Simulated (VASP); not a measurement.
# GaIr (Pm-3m) in VASP: further runs

Runs on GaIr. Level: PBEsol. Tasks: single point, relaxation of cell and atoms.

Program: VASP 6.6.1. These are calculated values, not measurements. Logs are shortened: lines on timing, memory, paths and dates and some standing lists are left out, and cuts for length are marked.

### Step 1. The cell of the first run

The structure is cubic, space group Pm-3m (No. 221). Conventional cell: a = 3.019 Å, b = 3.019 Å, c = 3.019 Å, α = 90.00°, β = 90.00°, γ = 90.00°. Within 3.4 Å of Ga (site symmetry m-3m) lie 8 Ir at 2.61 Å and 6 Ga at 3.02 Å. Ir (site symmetry m-3m) has 8 Ga at 2.61 Å and 6 Ir at 3.02 Å within 3.4 Å.

### Step 2. Single point, PBEsol

File INCAR:

```
  ALGO = Normal
  EDIFF = 1E-6
  ENCUT = 500
  GGA = PS
  GGA_COMPAT = False
  ISIF = 2
  ISMEAR = 0
  LASPH = True
  LCHARG = False
  LREAL = False
  LWAVE = False
  NBANDS = 18
  NELM = 120
  PREC = Accurate
  SIGMA = 0.1
```

File KPOINTS:

```
k-points
0
Gamma
  14 14 14
```

File POSCAR:

```
GaIr
1.0
    3.0194384350      0.0000000000      0.0000000000
    0.0000000000      3.0194384350      0.0000000000
    0.0000000000      0.0000000000      3.0194384350
Ga Ir
1 1
Direct
    0.0000000000      0.0000000000      0.0000000000
    0.5000000000      0.5000000000      0.5000000000
```

Potentials or basis: VASP PAW PBE potentials, release 64 (Ga_d, Ir).

The run is started by

```sh
$ cat potpaw_PBE.64/Ga_d/POTCAR potpaw_PBE.64/Ir/POTCAR > POTCAR
$ mpirun -np 1 vasp_std > vasp.out
```

OUTCAR:

```text
EDIFF = 1E-6
   ENCUT = 500
   GGA = PS
   ISIF = 2
   ISMEAR = 0
   LASPH = True
   LREAL = False
   NELM = 120
   PREC = Accurate

 ion  position               nearest neighbor table
   1  0.000  0.000  0.000-   2 2.61   2 2.61   2 2.61   2 2.61   2 2.61   2 2.61   2 2.61   2 2.61

   2  0.500  0.500  0.500-   1 2.61   1 2.61   1 2.61   1 2.61   1 2.61   1 2.61   1 2.61   1 2.61

  LATTYP: Found a simple cubic cell.
 ALAT       =     3.0194384350

  Lattice vectors:

 A1 = (   3.0194384350,   0.0000000000,   0.0000000000)
 A2 = (   0.0000000000,   3.0194384350,   0.0000000000)
 A3 = (   0.0000000000,   0.0000000000,   3.0194384350)

Analysis of symmetry for initial positions (statically):
=====================================================================
 Subroutine PRICEL returns:
 Original cell was already a primitive cell.

 Routine SETGRP: Setting up the symmetry group for a
 simple cubic supercell.

 Subroutine GETGRP returns: Found 48 space group operations
 (whereof 48 operations were pure point group operations)
 out of a pool of 48 trial point group operations.

The static configuration has the point symmetry O_h .

Analysis of symmetry for dynamics (positions and initial velocities):
=====================================================================
 Subroutine PRICEL returns:
 Original cell was already a primitive cell.

 Routine SETGRP: Setting up the symmetry group for a
 simple cubic supercell.

 Subroutine GETGRP returns: Found 48 space group operations
 (whereof 48 operations were pure point group operations)
 out of a pool of 48 trial point group operations.

The dynamic configuration has the point symmetry O_h .

 Subroutine INISYM returns: Found 48 space group operations
 (whereof 48 operations are pure point group operations),
 and found     1 'primitive' translations

----------------------------------------------------------------------------------------

                                     Primitive cell

  volume of cell :      27.5282

  direct lattice vectors                    reciprocal lattice vectors
     3.019438435  0.000000000  0.000000000     0.331187412  0.000000000  0.000000000
     0.000000000  3.019438435  0.000000000     0.000000000  0.331187412  0.000000000
     0.000000000  0.000000000  3.019438435     0.000000000  0.000000000  0.331187412

  length of vectors
     3.019438435  3.019438435  3.019438435     0.331187412  0.331187412  0.331187412

  position of ions in fractional coordinates (direct lattice)
     0.000000000  0.000000000  0.000000000
     0.500000000  0.500000000  0.500000000

  ion indices of the primitive-cell ions
   primitive index   ion index
                 1           1
                 2           2

----------------------------------------------------------------------------------------

 KPOINTS: k-points

Automatic generation of k-mesh.
 Grid dimensions read from file:
 generate k-points for:   14   14   14

 Generating k-lattice:

  Cartesian coordinates                     Fractional coordinates (reciprocal lattice)
     0.023656244  0.000000000  0.000000000     0.071428571  0.000000000  0.000000000
     0.000000000  0.023656244  0.000000000     0.000000000  0.071428571  0.000000000
     0.000000000  0.000000000  0.023656244     0.000000000  0.000000000  0.071428571

  Length of vectors
     0.023656244  0.023656244  0.023656244

  Shift w.r.t. Gamma in fractional coordinates (k-lattice)
     0.000000000  0.000000000  0.000000000

 Subroutine IBZKPT returns following result:
 ===========================================

 Found    120 irreducible k-points:

 Following reciprocal coordinates:
            Coordinates               Weight
  0.000000  0.000000  0.000000      1.000000
  0.071429  0.000000  0.000000      6.000000
  0.142857  0.000000  0.000000      6.000000
  0.214286  0.000000  0.000000      6.000000
  0.285714  0.000000  0.000000      6.000000
  0.357143  0.000000  0.000000      6.000000
[... 16 lines left out ...]
  0.285714  0.214286  0.000000     24.000000
  0.357143  0.214286  0.000000     24.000000
 [... further k-points ...]
   k-points           NKPTS =    120   k-points in BZ     NKDIM =    120   number of bands    NBANDS=     18
   number of dos      NEDOS =    301   number of ions     NIONS =      2
   total plane-waves  NPLWV =  13824
   dimension x,y,z NGX =    24 NGY =   24 NGZ =   24
   dimension x,y,z NGXF=    48 NGYF=   48 NGZF=   48
   ions per type =               1   1
   NGX,Y,Z   is equivalent  to a cutoff of  13.21, 13.21, 13.21 a.u.
   NGXF,Y,Z  is equivalent  to a cutoff of  26.43, 26.43, 26.43 a.u.
 SYSTEM =  unknown system
   PREC   = accura    normal or accurate (medium, high low for compatibility)
   ISTART =      0    job   : 0-new  1-cont  2-samecut
   ICHARG =      2    charge: 1-file 2-atom 10-const
   ISPIN  =      1    spin polarized calculation?
   LNONCOLLINEAR =      F non collinear calculations
   LSORBIT =      F    spin-orbit coupling
   LASPH  =      T    aspherical Exc in radial PAW
   ENCUT  =  500.0 eV  36.75 Ry    6.06 a.u.   5.51  5.51  5.51*2*pi/ulx,y,z
   NELM   =    120;   NELMIN=  2; NELMDL= -5     # of ELM steps
   EDIFF  = 0.1E-05   stopping-criterion for ELM
   LREAL  =      F    real-space projection
   EDIFFG = 0.1E-04   stopping-criterion for IOM
   NSW    =      0    number of steps for IOM
   IBRION =     -1    ionic relax: 0-MD 1-quasi-New 2-CG
   NFREE  =      0    steps in history (QN), initial steepest desc. (CG)
   ISIF   =      2    stress and relaxation
   ISYM   =      2    0-nonsym 1-usesym 2-fastsym
   POTIM  = 0.5000    time-step for ionic-motion
   TEBEG  =    0.0;   TEEND  =   0.0 temperature during run
   PSTRESS=    0.0 pullay stress
   NELECT =      22.0000    total number of electrons
   NUPDOWN=      -1.0000    fix difference up-down
   EMIN   =  10.00;   EMAX   =-10.00  energy-range for DOS
   EFERMI =   0.00;   METHOD = LEGACY
   ISMEAR =     0;   SIGMA  =   0.10  broadening in eV -4-tet -1-fermi 0-gaus
   EFERMI_NEDOS =   21; number of points for ismear=-14 and -15
   IALGO  =     38    algorithm
   IMIX   =      4    mixing-type and parameters
     AMIX     =   0.40;   BMIX     =  1.00
     AMIX_MAG =   1.60;   BMIX_MAG =  1.00
  volume/ion in A,a.u.               =      13.76        92.88
  Fermi-wavevector in a.u.,A,eV,Ry     =   1.519228  2.870924 31.402966  2.308053
  Thomas-Fermi vector in A             =   2.628242
   LORBIT       =      0    0 simple, 1 ext, 2 COOP (PROOUT), +10 PAW based schemes
   GGA     = PS    functional components
   LHFCALC =     F    Hartree Fock is set to
   AEXX    =    0.0000 exact exchange contribution
   IVDW    =     0    specifies the selected vdW correction
   LEPSILON=     F    determine dielectric tensor
   LRPA    =     F    only Hartree local field effects (RPA)
 non-spin polarized calculation
 Gauss-broadening in eV      SIGMA  =   0.10
  energy-cutoff  :      500.00
  volume of cell :       27.53
 maximum number of plane-waves:       739
 NGX is ok and might be reduce to    24
   NGX = 11   NGY = 11   NGZ = 11

 number of electron      22.0000018 magnetization

 Free energy of the ion-electron system (eV)
  ---------------------------------------------------
  ext. energy  EPLUGINS =         0.00000000
  ---------------------------------------------------
  free energy    TOTEN  =       -13.99160249 eV

  energy without entropy =      -13.98932244  energy(sigma->0) =      -13.99046247

 E-fermi :   9.8051     XC(G=0): -13.5663

 val. band max:        9.7926195780   @ k =   0.4286   0.4286   0.0000
 cond. band min:       9.8246282609   @ k =   0.5000   0.5000   0.2143
 fundamental gap:      0.0320086829
 Fermi energy:         9.8051023945

 k-point     1 :       0.0000    0.0000    0.0000
  band No.  band energies     occupation
      1      -5.7497      2.00000
      2      -5.7497      2.00000
      3      -5.4930      2.00000
      4      -5.4930      2.00000
      5      -5.4930      2.00000
      6      -3.1284      2.00000
[... 10 lines left out ...]
     17      22.3238      0.00000
     18      27.9385      0.00000

 k-point     2 :       0.0714    0.0000    0.0000
  band No.  band energies     occupation
      1      -5.7463      2.00000
      2      -5.7375      2.00000
      3      -5.4955      2.00000
      4      -5.4955      2.00000
      5      -5.4914      2.00000
      6      -3.0264      2.00000
[... 10 lines left out ...]
     17      22.6820      0.00000
     18      27.9988      0.00000

 k-point     3 :       0.1429    0.0000    0.0000
  band No.  band energies     occupation
      1      -5.7369      2.00000
      2      -5.7037      2.00000
      3      -5.5025      2.00000
      4      -5.5025      2.00000
      5      -5.4871      2.00000
      6      -2.7233      2.00000
[... 10 lines left out ...]
     17      23.9155      0.00000
     18      27.9488      0.00000

 k-point     4 :       0.2143    0.0000    0.0000
  band No.  band energies     occupation
      1      -5.7233      2.00000
      2      -5.6555      2.00000
      3      -5.5125      2.00000
      4      -5.5125      2.00000
      5      -5.4807      2.00000
      6      -2.2276      2.00000
[... 375 lines left out ...]
      4      -5.5337      2.00000
      5      -5.4940      2.00000
      6      -1.3674      2.00000
[... 10 lines left out ...]
     17      24.9949      0.00000
     18      25.6184      0.00000

 k-point    23 :       0.2857    0.2143    0.0000
  band No.  band energies     occupation
      1      -5.6639      2.00000
      2      -5.5918      2.00000
      3      -5.5455      2.00000
      4      -5.5446      2.00000
      5      -5.5020      2.00000
      6      -0.7444      2.00000
[... 10 lines left out ...]
     17      25.0258      0.00000
     18      25.5130      0.00000

 k-point    24 :       0.3571    0.2143    0.0000
  band No.  band energies     occupation
      1      -5.6537      2.00000
      2      -5.6146      2.00000
      3      -5.5558      2.00000
      4      -5.5095      2.00000
      5      -5.5006      2.00000
      6       0.0004      2.00000
[... 10 lines left out ...]
     17      24.3704      0.00000
     18      25.1007      0.00000

 [... further k-points ...]

------------------------ aborting loop because EDIFF is reached ----------------------------------------

  FORCE on cell =-STRESS in cart. coord.  units (eV):
  Direction    XX          YY          ZZ          XY          YZ          ZX
  --------------------------------------------------------------------------------------
  -------------------------------------------------------------------------------------
  Total        0.0933275      0.0933275      0.0933275     -0.0000000     -0.0000000      0.0000000
  in kB        5.4317764      5.4317764      5.4317764     -0.0000000     -0.0000000      0.0000000
  external PRESSURE =       5.4317764 kB  Pullay stress =       0.0000000 kB

 VOLUME and BASIS-vectors are now :
 -----------------------------------------------------------------------------
  energy-cutoff  :      500.00
  volume of cell :       27.53
      direct lattice vectors                 reciprocal lattice vectors
     3.019438435  0.000000000  0.000000000     0.331187412  0.000000000  0.000000000
     0.000000000  3.019438435  0.000000000     0.000000000  0.331187412  0.000000000
     0.000000000  0.000000000  3.019438435     0.000000000  0.000000000  0.331187412

 POSITION                                       TOTAL-FORCE (eV/Angst)
 -----------------------------------------------------------------------------------
      0.00000      0.00000      0.00000         0.000000      0.000000      0.000000
      1.50972      1.50972      1.50972         0.000000      0.000000      0.000000
 -----------------------------------------------------------------------------------
    total drift:                                0.000000      0.000000     -0.000000

  FREE ENERGIE OF THE ION-ELECTRON SYSTEM (eV)
  ---------------------------------------------------
  free  energy   TOTEN  =       -13.9916024945 eV

  energy  without entropy=      -13.9893224406  energy(sigma->0) =      -13.99046247
```

Wall time 33 s (1 thread of Intel Xeon 8481C, shared host); peak memory 0.19 GiB.

Results:

| Property | Result |
| --- | --- |
| Free energy | -13.9916 eV |
| Pressure | 0.5 GPa |
| Band gap on the k mesh | zero (bands 11 and 12 overlap by 0.69 eV) |

Caveat: the PAW data sets were made with another functional, which shifts forces and pressure a little; spin-orbit coupling is left out, which moves the levels of the heavy elements.

### Step 3. Relaxation of cell and atoms, PBEsol

This run uses another cell than the first one, of 14.28 Å³/atom.

File INCAR:

```
SYSTEM = GaIr
PREC = Accurate ; ENCUT = 500
EDIFF = 1E-7 ; ISMEAR = 0
SIGMA = 0.1 ; LREAL = .False.
LASPH = .True. ; NELM = 120
ALGO = Normal ; ISIF = 3
LWAVE = .False. ; LCHARG = .False.
GGA = PS ; IBRION = 2
NSW = 70 ; EDIFFG = -0.005
GGA_COMPAT = .False. ; NELMIN = 4
```

File KPOINTS:

```
regular mesh
0
Gamma
  14 14 14
  0 0 0
```

File POSCAR:

```
GaIr
1.0
    3.0564115056      0.0000000000      0.0000000000
    0.0000000000      3.0564115056      0.0000000000
    0.0000000000      0.0000000000      3.0564115056
Ga Ir
1 1
Direct
    0.0000000000      0.0000000000      0.0000000000
    0.5000000000      0.5000000000      0.5000000000
```

Potentials or basis: VASP PAW PBE potentials, release 64 (Ga_d, Ir).

The run is started by

```sh
$ cat potpaw_PBE.64/Ga_d/POTCAR potpaw_PBE.64/Ir/POTCAR > POTCAR
$ mpirun -np 1 vasp_std > vasp.out
```

Run time: 1.8 min. Hardware: 1 thread of Intel Xeon 8481C, shared host; peak memory 0.19 GiB.

Results (log left out):

| Quantity | Value |
| --- | --- |
| Free energy | -13.9921 eV |
| Relaxed volume | 13.80 Å³/atom |
| Relaxed cell | a = 3.022 Å, b = 3.022 Å, c = 3.022 Å, α = 90.00°, β = 90.00°, γ = 90.00° |
| Space group after relaxing (to 0.1 Å) | Pm-3m (No. 221) |
| Energy gained by relaxing | 12.0 meV/atom |
| Ionic steps | 4 |
| Pressure after relaxing | 0.0 GPa |
| Band gap on the k mesh | zero (bands 11 and 12 overlap by 0.69 eV) |

Step by step:
```
step  energy change (eV)  largest force (eV/Å)  pressure (GPa)  volume (Å³)
   1              0.0000                0.0000           -7.70        28.55
   2              0.0767                0.0000           19.37        25.81
   3             -0.0240                0.0000           -0.16        27.61
   4             -0.0240                0.0000            0.00        27.59
```

Final structure:
```
Ga Ir
1.0
     3.02181    0.00000    0.00000
     0.00000    3.02181    0.00000
     0.00000    0.00000    3.02181
Ga Ir
1 1
Direct
  0.00000 0.00000 0.00000
  0.50000 0.50000 0.50000
```

Levels at points of the mesh, in eV from the Fermi level:
| k point | band 8 | band 9 | band 10 | band 11 | band 12 | band 13 | band 14 | band 15 |
| --- | --- | --- | --- | --- | --- | --- | --- | --- |
| (0.00, 0.00, 0.00) | -5.18 | -1.47 | -1.47 | -1.47 | 3.78 | 3.78 | 3.78 | 9.18 |
| (0.50, 0.00, 0.00) | -4.84 | -3.64 | -3.64 | -1.42 | 0.22 | 8.72 | 10.86 | 10.86 |
| (0.50, 0.50, 0.00) | -3.47 | -3.47 | -2.64 | -2.64 | -0.21 | 2.78 | 3.44 | 8.31 |
| (0.50, 0.50, 0.50) | -6.68 | -1.72 | -0.11 | -0.11 | 3.43 | 3.43 | 3.43 | 6.20 |

Caveat: the PAW data sets were made with another functional, which shifts forces and pressure a little; spin-orbit coupling is left out, which moves the levels of the heavy elements.

The gap in the log of VASP goes by the Fermi energy; the results here count the filled bands.